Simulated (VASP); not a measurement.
# BaZnPF (P4/nmm) in VASP: further runs

Runs on BaZnPF. Level: PBE. Tasks: single point.

Everything below comes from runs of VASP 6.6.1. Logs are shortened: lines on timing, memory, paths and dates and some standing lists are left out, and cuts for length are marked.

### Step 1. The cell of the first run

The structure is tetragonal, space group P4/nmm (No. 129). Conventional cell: a = 4.042 Å, b = 4.042 Å, c = 9.198 Å, α = 90.00°, β = 90.00°, γ = 90.00°. Ba (site symmetry 4mm) has 4 F at 2.57 Å and 4 P at 3.29 Å within 3.4 Å. Within 3.2 Å of Zn (site symmetry -4m2) lie 4 P at 2.45 Å and 4 Zn at 2.86 Å. Within 3.3 Å of P (site symmetry 4mm) lie 4 Zn at 2.45 Å and 4 Ba at 3.29 Å. F (site symmetry -4m2) has 4 Ba at 2.57 Å and 4 F at 2.86 Å within 3.4 Å.

### Step 2. Single point, PBE (18.79 Å³/atom)

INCAR reads:

```
SYSTEM = BaZnPF
ALGO = Normal ; EDIFF = 1E-6
ENCUT = 520 ; GGA = PE
ISIF = 2 ; ISMEAR = 0
LASPH = .TRUE. ; LCHARG = .FALSE.
LREAL = .FALSE. ; LUSENCCL = .FALSE.
LWAVE = .FALSE. ; NBANDS = 44
NELM = 60 ; PREC = Accurate
SIGMA = 0.01
```

KPOINTS reads:

```
k-points
0
G
  3 3 2
  0 0 0
```

POSCAR reads:

```
BaZnPF
1.0
    4.0424098420      0.0000000000      0.0000000000
    0.0000000000      4.0424098420      0.0000000000
    0.0000000000      0.0000000000      9.1981907427
Ba Zn P F
2 2 2 2
Direct
    0.5000000000      0.0000000000      0.3281391183
    0.0000000000      0.5000000000      0.6718608817
    0.5000000000      0.5000000000      0.0000000000
    0.0000000000      0.0000000000      0.0000000000
    0.0000000000      0.5000000000      0.1509948216
    0.5000000000      0.0000000000      0.8490051784
    0.5000000000      0.5000000000      0.5000000000
    0.0000000000      0.0000000000      0.5000000000
```

Potentials or basis: VASP PAW PBE potentials, release 64 (Ba_sv, Zn, P, F).

Started as:

```
cat potpaw_PBE.64/Ba_sv/POTCAR potpaw_PBE.64/Zn/POTCAR potpaw_PBE.64/P/POTCAR potpaw_PBE.64/F/POTCAR > POTCAR
mpirun -np 1 vasp_std > vasp.out
```

OUTCAR:

```text
SYSTEM = BaZnPF
   EDIFF = 1E-6
   ENCUT = 520
   GGA = PE
   ISIF = 2
   ISMEAR = 0
   LASPH = .TRUE.
   LREAL = .FALSE.
   NELM = 60
   PREC = Accurate

 ion  position               nearest neighbor table
   1  0.500  0.000  0.328-   7 2.57   8 2.57   7 2.57   8 2.57   5 3.29   5 3.29   5 3.29   5 3.29
                             4 3.63   3 3.63   4 3.63   3 3.63   2 4.26   2 4.26   2 4.26   2 4.26
   2  0.000  0.500  0.672-   7 2.57   8 2.57   8 2.57   7 2.57   6 3.29   6 3.29   6 3.29   6 3.29
                             3 3.63   4 3.63   4 3.63   3 3.63   1 4.26   1 4.26   1 4.26   1 4.26
   3  0.500  0.500  0.000-   5 2.45   6 2.45   6 2.45   5 2.45   4 2.86   4 2.86   4 2.86   4 2.86
                             2 3.63   1 3.63   2 3.63   1 3.63
   4  0.000  0.000  0.000-   5 2.45   6 2.45   5 2.45   6 2.45   3 2.86   3 2.86   3 2.86   3 2.86
                             1 3.63   2 3.63   2 3.63   1 3.63
   5  0.000  0.500  0.151-   3 2.45   4 2.45   4 2.45   3 2.45   1 3.29   1 3.29   1 3.29   1 3.29

   6  0.500  0.000  0.849-   3 2.45   4 2.45   3 2.45   4 2.45   2 3.29   2 3.29   2 3.29   2 3.29

   7  0.500  0.500  0.500-   1 2.57   2 2.57   1 2.57   2 2.57
   8  0.000  0.000  0.500-   1 2.57   2 2.57   2 2.57   1 2.57

  LATTYP: Found a simple tetragonal cell.
 ALAT       =     4.0424098420
 C/A-ratio  =     2.2754226074

  Lattice vectors:

 A1 = (   4.0424098420,   0.0000000000,   0.0000000000)
 A2 = (   0.0000000000,   4.0424098420,   0.0000000000)
 A3 = (   0.0000000000,   0.0000000000,   9.1981907427)

Analysis of symmetry for initial positions (statically):
=====================================================================
 Subroutine PRICEL returns:
 Original cell was already a primitive cell.

 Routine SETGRP: Setting up the symmetry group for a
 simple tetragonal supercell.

 Subroutine GETGRP returns: Found 16 space group operations
 (whereof  8 operations were pure point group operations)
 out of a pool of 16 trial point group operations.

The static configuration has the point symmetry D_2d.
 The point group associated with its full space group is D_4h.

Analysis of symmetry for dynamics (positions and initial velocities):
=====================================================================
 Subroutine PRICEL returns:
 Original cell was already a primitive cell.

 Routine SETGRP: Setting up the symmetry group for a
 simple tetragonal supercell.

 Subroutine GETGRP returns: Found 16 space group operations
 (whereof  8 operations were pure point group operations)
 out of a pool of 16 trial point group operations.

The dynamic configuration has the point symmetry D_2d.
 The point group associated with its full space group is D_4h.

 Subroutine INISYM returns: Found 16 space group operations
 (whereof  8 operations are pure point group operations),
 and found     1 'primitive' translations

----------------------------------------------------------------------------------------

                                     Primitive cell

  volume of cell :     150.3083

  direct lattice vectors                    reciprocal lattice vectors
     4.042409842  0.000000000  0.000000000     0.247377193  0.000000000  0.000000000
     0.000000000  4.042409842  0.000000000     0.000000000  0.247377193  0.000000000
     0.000000000  0.000000000  9.198190743     0.000000000  0.000000000  0.108717032

  length of vectors
     4.042409842  4.042409842  9.198190743     0.247377193  0.247377193  0.108717032

  position of ions in fractional coordinates (direct lattice)
     0.500000000  0.000000000  0.328139118
     0.000000000  0.500000000  0.671860882
     0.500000000  0.500000000  0.000000000
     0.000000000  0.000000000  0.000000000
     0.000000000  0.500000000  0.150994822
     0.500000000  0.000000000  0.849005178
     0.500000000  0.500000000  0.500000000
     0.000000000  0.000000000  0.500000000

  ion indices of the primitive-cell ions
   primitive index   ion index
                 1           1
                 2           2
                 3           3
                 4           4
                 5           5
                 6           6
                 7           7
                 8           8

----------------------------------------------------------------------------------------

 KPOINTS: k-points

Automatic generation of k-mesh.
 Grid dimensions read from file:
 generate k-points for:    3    3    2

 Generating k-lattice:

  Cartesian coordinates                     Fractional coordinates (reciprocal lattice)
     0.082459064  0.000000000  0.000000000     0.333333333  0.000000000  0.000000000
     0.000000000  0.082459064  0.000000000     0.000000000  0.333333333  0.000000000
     0.000000000  0.000000000  0.054358516     0.000000000  0.000000000  0.500000000

  Length of vectors
     0.082459064  0.082459064  0.054358516

  Shift w.r.t. Gamma in fractional coordinates (k-lattice)
     0.000000000  0.000000000  0.000000000

 Subroutine IBZKPT returns following result:
 ===========================================

 Found      6 irreducible k-points:

 Following reciprocal coordinates:
            Coordinates               Weight
  0.000000  0.000000  0.000000      1.000000
  0.333333  0.000000  0.000000      4.000000
  0.333333  0.333333  0.000000      4.000000
  0.000000  0.000000  0.500000      1.000000
  0.333333  0.000000  0.500000      4.000000
  0.333333  0.333333  0.500000      4.000000
   k-points           NKPTS =      6   k-points in BZ     NKDIM =      6   number of bands    NBANDS=     44
   number of dos      NEDOS =    301   number of ions     NIONS =      8
   total plane-waves  NPLWV =  63000
   dimension x,y,z NGX =    30 NGY =   30 NGZ =   70
   dimension x,y,z NGXF=    60 NGYF=   60 NGZF=  140
   ions per type =               2   2   2   2
   NGX,Y,Z   is equivalent  to a cutoff of  12.34, 12.34, 12.65 a.u.
   NGXF,Y,Z  is equivalent  to a cutoff of  24.68, 24.68, 25.30 a.u.
 SYSTEM =  BaZnPF
   PREC   = accura    normal or accurate (medium, high low for compatibility)
   ISTART =      0    job   : 0-new  1-cont  2-samecut
   ICHARG =      2    charge: 1-file 2-atom 10-const
   ISPIN  =      1    spin polarized calculation?
   LNONCOLLINEAR =      F non collinear calculations
   LSORBIT =      F    spin-orbit coupling
   LASPH  =      T    aspherical Exc in radial PAW
   ENCUT  =  520.0 eV  38.22 Ry    6.18 a.u.   7.52  7.52 17.10*2*pi/ulx,y,z
   NELM   =     60;   NELMIN=  2; NELMDL= -5     # of ELM steps
   EDIFF  = 0.1E-05   stopping-criterion for ELM
   LREAL  =      F    real-space projection
   EDIFFG = 0.1E-04   stopping-criterion for IOM
   NSW    =      0    number of steps for IOM
   IBRION =     -1    ionic relax: 0-MD 1-quasi-New 2-CG
   NFREE  =      0    steps in history (QN), initial steepest desc. (CG)
   ISIF   =      2    stress and relaxation
   ISYM   =      2    0-nonsym 1-usesym 2-fastsym
   POTIM  = 0.5000    time-step for ionic-motion
   TEBEG  =    0.0;   TEEND  =   0.0 temperature during run
   PSTRESS=    0.0 pullay stress
   NELECT =      68.0000    total number of electrons
   NUPDOWN=      -1.0000    fix difference up-down
   EMIN   =  10.00;   EMAX   =-10.00  energy-range for DOS
   EFERMI =   0.00;   METHOD = LEGACY
   ISMEAR =     0;   SIGMA  =   0.01  broadening in eV -4-tet -1-fermi 0-gaus
   EFERMI_NEDOS =   21; number of points for ismear=-14 and -15
   IALGO  =     38    algorithm
   IMIX   =      4    mixing-type and parameters
     AMIX     =   0.40;   BMIX     =  1.00
     AMIX_MAG =   1.60;   BMIX_MAG =  1.00
  volume/ion in A,a.u.               =      18.79       126.79
  Fermi-wavevector in a.u.,A,eV,Ry     =   1.256753  2.374920 21.489441  1.579429
  Thomas-Fermi vector in A             =   2.390446
   LORBIT       =      0    0 simple, 1 ext, 2 COOP (PROOUT), +10 PAW based schemes
   GGA     = PE    functional components
   LHFCALC =     F    Hartree Fock is set to
   AEXX    =    0.0000 exact exchange contribution
   IVDW    =     0    specifies the selected vdW correction
   LEPSILON=     F    determine dielectric tensor
   LRPA    =     F    only Hartree local field effects (RPA)
 non-spin polarized calculation
 Gauss-broadening in eV      SIGMA  =   0.01
  energy-cutoff  :      520.00
  volume of cell :      150.31
 maximum number of plane-waves:      4082
 NGX is ok and might be reduce to    30
   NGX = 15   NGY = 15   NGZ = 35

 number of electron      68.0000020 magnetization

 Free energy of the ion-electron system (eV)
  ---------------------------------------------------
  ext. energy  EPLUGINS =         0.00000000
  ---------------------------------------------------
  free energy    TOTEN  =       -34.71266366 eV

  energy without entropy =      -34.71266366  energy(sigma->0) =      -34.71266366

 E-fermi :   3.9839     XC(G=0): -10.1163

 val. band max:        3.8618945701   @ k =   0.0000   0.0000   0.0000
 cond. band min:       4.2331807439   @ k =   0.0000   0.0000   0.0000
 fundamental gap:      0.3712861738
 Fermi energy:         3.9839482978

 k-point     1 :       0.0000    0.0000    0.0000
  band No.  band energies     occupation
      1     -23.4683      2.00000
      2     -23.1718      2.00000
      3     -19.7727      2.00000
      4     -19.6638      2.00000
      5      -8.7830      2.00000
      6      -8.6635      2.00000
[... 36 lines left out ...]
     43       9.3462      0.00000
     44       9.3895      0.00000

 k-point     2 :       0.3333    0.0000    0.0000
  band No.  band energies     occupation
      1     -23.3150      2.00000
      2     -23.1603      2.00000
      3     -19.8270      2.00000
      4     -19.7819      2.00000
      5      -8.9780      2.00000
      6      -8.9360      2.00000
[... 180 lines left out ...]
 k-point     6 :       0.3333    0.3333    0.5000
  band No.  band energies     occupation
      1     -23.1929      2.00000
      2     -23.1122      2.00000
      3     -19.8992      2.00000
      4     -19.8815      2.00000
      5      -9.0285      2.00000
      6      -8.7759      2.00000
[... 36 lines left out ...]
     43       9.9083      0.00000
     44      10.0135      0.00000

------------------------ aborting loop because EDIFF is reached ----------------------------------------

  FORCE on cell =-STRESS in cart. coord.  units (eV):
  Direction    XX          YY          ZZ          XY          YZ          ZX
  --------------------------------------------------------------------------------------
  -------------------------------------------------------------------------------------
  Total        8.0322352      8.0322352      7.2941753      0.0000000      0.0000000      0.0000000
  in kB       85.6177682     85.6177682     77.7505879      0.0000000      0.0000000      0.0000000
  external PRESSURE =      82.9953748 kB  Pullay stress =       0.0000000 kB

 VOLUME and BASIS-vectors are now :
 -----------------------------------------------------------------------------
  energy-cutoff  :      520.00
  volume of cell :      150.31
      direct lattice vectors                 reciprocal lattice vectors
     4.042409842  0.000000000  0.000000000     0.247377193  0.000000000  0.000000000
     0.000000000  4.042409842  0.000000000     0.000000000  0.247377193  0.000000000
     0.000000000  0.000000000  9.198190743     0.000000000  0.000000000  0.108717032

 POSITION                                       TOTAL-FORCE (eV/Angst)
 -----------------------------------------------------------------------------------
      2.02120      0.00000      3.01829         0.000000      0.000000     -0.383878
      0.00000      2.02120      6.17990         0.000000     -0.000000      0.383878
      2.02120      2.02120      0.00000         0.000000      0.000000      0.000000
      0.00000      0.00000      0.00000         0.000000     -0.000000      0.000000
      0.00000      2.02120      1.38888         0.000000     -0.000000      0.301513
      2.02120      0.00000      7.80931         0.000000     -0.000000     -0.301513
      2.02120      2.02120      4.59910         0.000000      0.000000      0.000000
      0.00000      0.00000      4.59910         0.000000     -0.000000      0.000000
 -----------------------------------------------------------------------------------
    total drift:                                0.000000      0.000000      0.000000

  FREE ENERGIE OF THE ION-ELECTRON SYSTEM (eV)
  ---------------------------------------------------
  free  energy   TOTEN  =       -34.7126636638 eV

  energy  without entropy=      -34.7126636638  energy(sigma->0) =      -34.71266366
```

It used 26 s of CPU time on 1 × NVIDIA H100 80GB with 1 thread of AMD EPYC 7R13 Processor (Zen 3), on a shared host.

What came out:

| Item | Value |
| --- | --- |
| Free energy | -34.7127 eV |
| Pressure | 8.3 GPa |
| Largest force | 0.384 eV/Å |
| Band gap on the k mesh | 0.37 eV |

Forces in eV/Å, atoms in the order of the input:
```
Ba   0.000  0.000 -0.384
Ba   0.000  0.000  0.384
Zn   0.000  0.000  0.000
Zn   0.000  0.000  0.000
P    0.000  0.000  0.302
P    0.000  0.000 -0.302
F    0.000  0.000  0.000
F    0.000  0.000  0.000
```

Caveat: the k points lie up to 0.52 Å⁻¹ apart; spin-orbit coupling is left out, which moves the levels of the heavy elements; an odd mesh through Γ misses points on the zone boundary, where band edges can lie.

(Continued in part 2 of 2.)
